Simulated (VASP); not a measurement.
# SrMn2As2: structure and properties in VASP, part 3 of 5

How well does r2SCAN reproduce what experiment finds for SrMn2As2? The cell is relaxed first, and properties follow on it. Left out of this account: 4 further runs (self-consistent run: a volume scan without its fit). The start is a computed cell from the Materials Project.

VASP 6.6.1; r2SCAN, spin-polarised from a ferromagnetic start; plane waves and PAW (Sr_sv, Mn_pv, As).

Still holding for the runs below: The magnetic state follows from one typed start and may not be the lowest. Experiment finds antiferromagnetic order in this phase (below 118 K, arxiv:1605.02004), so this ferromagnetic run describes another state. The k-mesh is coarse for a metal.

So far, moment of the cell, from the last line of the log (μB): step 2 (relaxing cell and atoms (r2SCAN)) 9.85. The relaxed cell has a = 4.342, c = 7.358 Å (conventional setting).

### Step 4. Single point with fields (r2SCAN)

A single point on the relaxed cell gives a clean self-consistent state, with density, ELF and potential written out.

Contents of INCAR:

```
SYSTEM = SrMn2As2
PREC = Accurate
ENCUT = 400
EDIFF = 1E-06
NELM = 100
ISMEAR = 1
SIGMA = 0.2
LREAL = .FALSE.
ALGO = Normal
METAGGA = R2SCAN
LASPH = .TRUE.
NBANDS = 31
ISPIN = 2
MAGMOM = 0 4 4 0 0
LMAXMIX = 4
LORBIT = 11
LWAVE = .FALSE.
LCHARG = .TRUE.
ISIF = 2
LELF = .TRUE.
LVHAR = .TRUE.
```

Contents of POSCAR:

```
SrMn2As2
1.0
    4.3423698347      0.0000000000      0.0000000000
   -2.1711849174      3.7606025895      0.0000000000
    0.0000000000      0.0000000000      7.3576769083
Sr Mn As
1 2 2
Direct
    0.0000000000      0.0000000000      0.0000000000
    0.6666666700      0.3333333300      0.3724332354
    0.3333333300      0.6666666700      0.6275667646
    0.6666666700      0.3333333300      0.7329995248
    0.3333333300      0.6666666700      0.2670004752
```

Contents of KPOINTS:

```
Automatic mesh
0
Gamma
7 7 4
0 0 0
```

Potentials, in the order of the species: Sr_sv, Mn_pv and As (PBE family, release 64).

Started as:

```sh
$ mpirun -np 4 vasp_std
```

Output:

```text
[banner, memory and clock lines left out]
running    4 mpi-ranks, on    1 nodes
 distrk:  each k-point on    4 cores,    1 groups
 distr:  one band on    1 cores,    4 groups

 POSCAR found type information on POSCAR SrMnAs
 POSCAR found :  3 types and       5 ions
 [... a notice as in an earlier step ...]

 LDA part: xc-table for (None), standard interpolation
|                                                                             |
|           W    W    AA    RRRRR   N    N  II  N    N   GGGG   !!!           |
|           W    W   A  A   R    R  NN   N  II  NN   N  G    G  !!!           |
|           W    W  A    A  R    R  N N  N  II  N N  N  G       !!!           |
|           W WW W  AAAAAA  RRRRR   N  N N  II  N  N N  G  GGG   !            |
|           WW  WW  A    A  R   R   N   NN  II  N   NN  G    G                |
|           W    W  A    A  R    R  N    N  II  N    N   GGGG   !!!           |
|                                                                             |
|     The number of bands has been changed from the values supplied in        |
|     The orbitals not found in the WAVECAR file will be initialized with     |
|     random numbers, which is usually adequate. For correlated               |
|     calculations, however, you should redo the groundstate calculation.     |
|     I found NBANDS = 31. Now, NBANDS = 32.                                  |
|                                                                             |

 POSCAR, INCAR and KPOINTS ok, starting setup
 FFT: planning ... GRIDC
 FFT: planning ... GRID_SOFT
 FFT: planning ... GRID
 WAVECAR not read
 entering main loop
       N       E                     dE             d eps       ncg     rms          rms(c)
DAV:   1     0.318339465930E+03    0.31834E+03   -0.22035E+04  4112   0.121E+03
DAV:   2    -0.640913574837E+02   -0.38243E+03   -0.36830E+03  3816   0.356E+02
DAV:   3    -0.892698295603E+02   -0.25178E+02   -0.24769E+02  4696   0.929E+01
DAV:   4    -0.903454656324E+02   -0.10756E+01   -0.10680E+01  5992   0.150E+01
DAV:   5    -0.903609047310E+02   -0.15439E-01   -0.15434E-01  4680   0.166E+00    0.226E+01
DAV:   6    -0.796363939731E+02    0.10725E+02   -0.65763E+01  5144   0.614E+01    0.241E+01
DAV:   7    -0.776911096819E+02    0.19453E+01   -0.15229E+01  4456   0.338E+01    0.120E+01
DAV:   8    -0.781378665856E+02   -0.44676E+00   -0.15082E+00  4472   0.759E+00    0.733E+00
DAV:   9    -0.780384854252E+02    0.99381E-01   -0.11367E+00  4576   0.570E+00    0.416E+00
DAV:  10    -0.782046727091E+02   -0.16619E+00   -0.38779E-01  4232   0.404E+00    0.135E+00
DAV:  11    -0.782068624841E+02   -0.21898E-02   -0.20389E-02  4552   0.108E+00    0.733E-01
DAV:  12    -0.782077135904E+02   -0.85111E-03   -0.33439E-03  5040   0.384E-01    0.309E-01
DAV:  13    -0.782078823013E+02   -0.16871E-03   -0.22610E-03  4520   0.267E-01    0.131E-01
DAV:  14    -0.782082293214E+02   -0.34702E-03   -0.26325E-04  4520   0.990E-02    0.545E-02
DAV:  15    -0.782082575060E+02   -0.28185E-04   -0.27246E-05  4800   0.422E-02    0.191E-02
DAV:  16    -0.782082684668E+02   -0.10961E-04   -0.48972E-06  3960   0.150E-02    0.766E-03
DAV:  17    -0.782082647815E+02    0.36853E-05   -0.99044E-07  3040   0.593E-03    0.288E-03
DAV:  18    -0.782082658676E+02   -0.10862E-05   -0.24161E-07  2456   0.353E-03    0.124E-03
DAV:  19    -0.782082639511E+02    0.19166E-05   -0.52370E-08  2408   0.162E-03    0.669E-04
DAV:  20    -0.782082643019E+02   -0.35083E-06   -0.14972E-08  2352   0.740E-04
   1 F= -.78208264E+02 E0= -.78208404E+02  d E =0.418433E-03  mag=     9.8533
```

It took 3.8 min on 4 MPI ranks of AMD EPYC 7R43, shared host; peak memory 0.61 GiB.

From OUTCAR (step 4):

```text
  LATTYP: Found a hexagonal cell.
 ALAT       =     4.3423698347
 C/A-ratio  =     1.6943920459

The static configuration has the point symmetry D_3d.

 Found     28 irreducible k-points:

   k-points           NKPTS =     28   k-points in BZ     NKDIM =     28   number of bands    NBANDS=     32

   ENCUT  =  400.0 eV  29.40 Ry    5.42 a.u.   7.08  7.08 12.00*2*pi/ulx,y,z

   NELECT =      46.0000    total number of electrons

 E-fermi :   4.4886

 spin component 1
 k-point     1 :       0.0000    0.0000    0.0000
  band No.  band energies     occupation
    ...
     21       0.6623      1.00000
     22       0.7535      1.00000
     23       0.7537      1.00000
     24       3.6450      1.00000
     25       3.6450      1.00000
     26       4.7008     -0.03035
     27       4.9031     -0.00629
     28       4.9031     -0.00628
     29       5.3987     -0.00000
     30       6.0895     -0.00000
    ...

 k-point     2 :       0.1429   -0.0000    0.0000
  band No.  band energies     occupation
    ...
     23       0.8428      1.00000
     24       2.7566      1.00000
     25       3.4201      1.00000
     26       3.5379      1.00000
     27       4.4024      0.82990
     28       4.4944      0.47582
     29       6.2088     -0.00000
     30       6.6419     -0.00000
     31       7.3704     -0.00000
     32       8.1325     -0.00000

 k-point     3 :       0.2857   -0.0000    0.0000
  band No.  band energies     occupation
    ...
     24       1.5816      1.00000
     25       2.2795      1.00000
     26       2.8736      1.00000
     27       3.5731      1.00000
     28       3.8971      1.00012
     29       6.2903     -0.00000
     30       6.9436     -0.00000
     31       8.4158     -0.00000
     32       8.6351      0.00000

 k-point     4 :       0.4286   -0.0000    0.0000
  band No.  band energies     occupation
    ...
     24       1.5747      1.00000
     25       1.6749      1.00000
     26       2.3647      1.00000
     27       2.7364      1.00000
     28       3.5666      1.00000
     29       6.0098     -0.00000
     30       7.4797     -0.00000
     31       8.2171     -0.00000
     32       9.0792      0.00000

  Total        0.0039584      0.0039584      0.0278094     -0.0000000     -0.0000000      0.0000000
  in kB        0.0527848      0.0527848      0.3708324     -0.0000000     -0.0000000      0.0000000
  external PRESSURE =       0.1588006 kB  Pullay stress =       0.0000000 kB

  energy-cutoff  :      400.00
  volume of cell :      120.15
      direct lattice vectors                 reciprocal lattice vectors
     4.342369835  0.000000000  0.000000000     0.230288998  0.132957415  0.000000000
    -2.171184917  3.760602589  0.000000000     0.000000000  0.265914830  0.000000000
     0.000000000  0.000000000  7.357676908     0.000000000  0.000000000  0.135912464

 POSITION                                       TOTAL-FORCE (eV/Angst)
 -----------------------------------------------------------------------------------
      0.00000      0.00000      0.00000         0.000000      0.000000      0.000000
      2.17118      1.25353      2.74024        -0.000000     -0.000000      0.000764
     -0.00000      2.50707      4.61743         0.000000      0.000000     -0.000764
      2.17118      1.25353      5.39317        -0.000000     -0.000000      0.003219
     -0.00000      2.50707      1.96450        -0.000000      0.000000     -0.003219
 -----------------------------------------------------------------------------------
    total drift:                               -0.000000      0.000000      0.000000

  FREE ENERGIE OF THE ION-ELECTRON SYSTEM (eV)
  ---------------------------------------------------
  free  energy   TOTEN  =       -78.2082643019 eV

  energy  without entropy=      -78.2086827344  energy(sigma->0) =      -78.20840378

 total charge
# of ion       s       p       d       tot
------------------------------------------
    1        2.010   5.861   0.207   8.078
    2        0.288   6.209   4.854  11.351
    3        0.288   6.209   4.854  11.351
    4        1.193   1.682   0.019   2.894
    5        1.193   1.682   0.019   2.894
--------------------------------------------------
tot          4.970  21.643   9.953  36.567

[... 3 parts as in an earlier step ...]

[... 11 further parts left out ...]
```

With spin, VASP writes an ELF for each channel.

Numbers from this step:

```
SCF cycles              : 20
bands                   : 32
free energy (TOTEN)     : -78.2083 eV
energy at zero smearing : -78.2084 eV
pressure                : 0.01588 GPa
```

Valence electrons inside each PAW sphere by angular momentum. Sphere charges, by row:

| atom | s (e) | p (e) | d (e) | tot (e) |
| --- | --- | --- | --- | --- |
| Sr1 | 2.01 | 5.861 | 0.207 | 8.078 |
| Mn2 | 0.288 | 6.209 | 4.854 | 11.35 |
| Mn3 | 0.288 | 6.209 | 4.854 | 11.35 |
| As4 | 1.193 | 1.682 | 0.019 | 2.894 |
| As5 | 1.193 | 1.682 | 0.019 | 2.894 |

Spin density in the ac plane at fractional y = 0.333, with atoms of Mn and As within 0.2 Å of it.

Ten even steps from '_' (0.0 e/Å³) to '@' (6.0 e/Å³), each cell a mean:
```
____________________________
____________________________
____________________________
____________________________
____________________________
____________________________
____________________________
____________________________
____________________________
____________________________
____________________________
____________________________
________________..--::______
______________..++@@**::____
______________..++@@##::____
________________::==--..____
__________________..________
____________________________
____________________________
____________________________
____________________________
____________________________
____________________________
```
Columns run along a (4.3 Å), rows up along c (7.4 Å). Atoms in or near the plane, at fractional coordinates: Mn at (0.67, 0.37), As at (0.67, 0.73).

Valence density in the ac plane at fractional y = 0.333, with atoms of Mn and As within 0.2 Å of it. It is the smooth field of the valence electrons, not physical close to the nuclei.

Ten steps, logarithmic in the rise over the least value, from '0' (0 e/Å³) to '9' (15 e/Å³), each cell a mean:
```
22222222222222
22222222222222
22222223333322
22222233333332
22222233333333
22222333202333
22222333312333
22222233333333
22222233333332
22222223333322
22222222333222
22222223344322
22222224677532
22222236899732
22222236899742
22222235787532
22222223454322
22222222222222
22222222222222
22222222222222
22222222222222
22222222222222
22222222222222
```
Columns run along a (4.3 Å), rows up along c (7.4 Å). Atoms in or near the plane, at fractional coordinates: Mn at (0.67, 0.37), As at (0.67, 0.73).

Electrostatic potential energy in the ac plane at fractional y = 0.333, with atoms of Mn and As within 0.2 Å of it. With pseudopotentials it is smooth inside the atoms' cores, unlike the true potential.

Values in eV, 23 rows by 14 columns, each cell a mean:
```
 -2  -4  -5  -4  -3  -1   1   2   2   2   2   2   1   0
 -1  -2  -3  -3  -1   0   1   1   1   1   1   1   1   0
  0  -1  -1  -1   0   1   1  -1  -3  -4  -3  -1   0   1
  1   1   0   1   1   1  -1  -9 -23 -31 -27 -13  -3   0
  1   1   1   1   1   0  -4 -27 -42 -40 -42 -34  -9  -1
  1   1   1   1   1  -1  -9 -38 -36 -14 -29 -42 -17  -2
  1   0   0   0   1  -1  -8 -36 -39 -23 -34 -41 -15  -2
  0   0  -1  -1   0   0  -3 -22 -39 -44 -42 -28  -7  -1
  0  -1  -1  -1   0   1   0  -5 -13 -20 -16  -7  -1   1
  1   0  -1   0   0   1   1  -1  -2  -4  -3  -1   1   1
  1   1   1   1   1   1   1  -1  -3  -4  -3  -1   0   1
  2   2   2   2   2   1  -1  -6 -15 -20 -17  -9  -2   0
  2   2   2   2   2   0  -4 -20 -34 -41 -37 -25  -8  -1
  1   2   2   2   2  -1  -9 -32 -44 -45 -45 -37 -15  -2
  1   2   2   2   1  -1  -9 -33 -44 -45 -45 -38 -16  -3
  1   1   0   0   1  -1  -5 -24 -38 -43 -41 -29 -10  -2
  1   0   0   0   0   0  -2  -9 -20 -26 -23 -12  -3   0
  1   0   0   0   1   1   0  -2  -4  -6  -5  -2   0   1
  1   0   0   0   1   1   2   1   0   0   0   1   1   2
  1   0  -1   0   0   1   2   2   2   2   2   2   2   1
 -1  -2  -2  -2  -1   0   1   2   2   2   2   2   1   1
 -2  -3  -4  -4  -2  -1   1   2   2   2   2   2   1   0
 -3  -4  -5  -5  -3  -1   0   2   2   2   2   2   1  -1
```
Columns run along a (4.3 Å; values clipped at the 3rd and 97th percentile), rows up along c (7.4 Å). Atoms in or near the plane, at fractional coordinates: Mn at (0.67, 0.37), As at (0.67, 0.73).

In this run the pressure is 0.02 GPa, small enough to go on.

(Part 3 of 5 ends here.)

[Lines on the potential files, build, host, timing and source positions are cut from VASP's logs without a mark.]

[Logs are printed without paths, hosts, clocks, repeated set-up lines and the standing remarks that a program may print on its own settings, such as how far it seeks lower states.]

[Hosts, paths, dates, database ids (printed as entryN), source tags and the programs' standing remarks are cut or masked in the printed files.]

[A measured line is paired with the nearest computed mode of its activity, which favours agreement.]

[In band tables of VASP the shares of atoms and orbitals are scaled to a sum of 1 inside the atoms' spheres.]
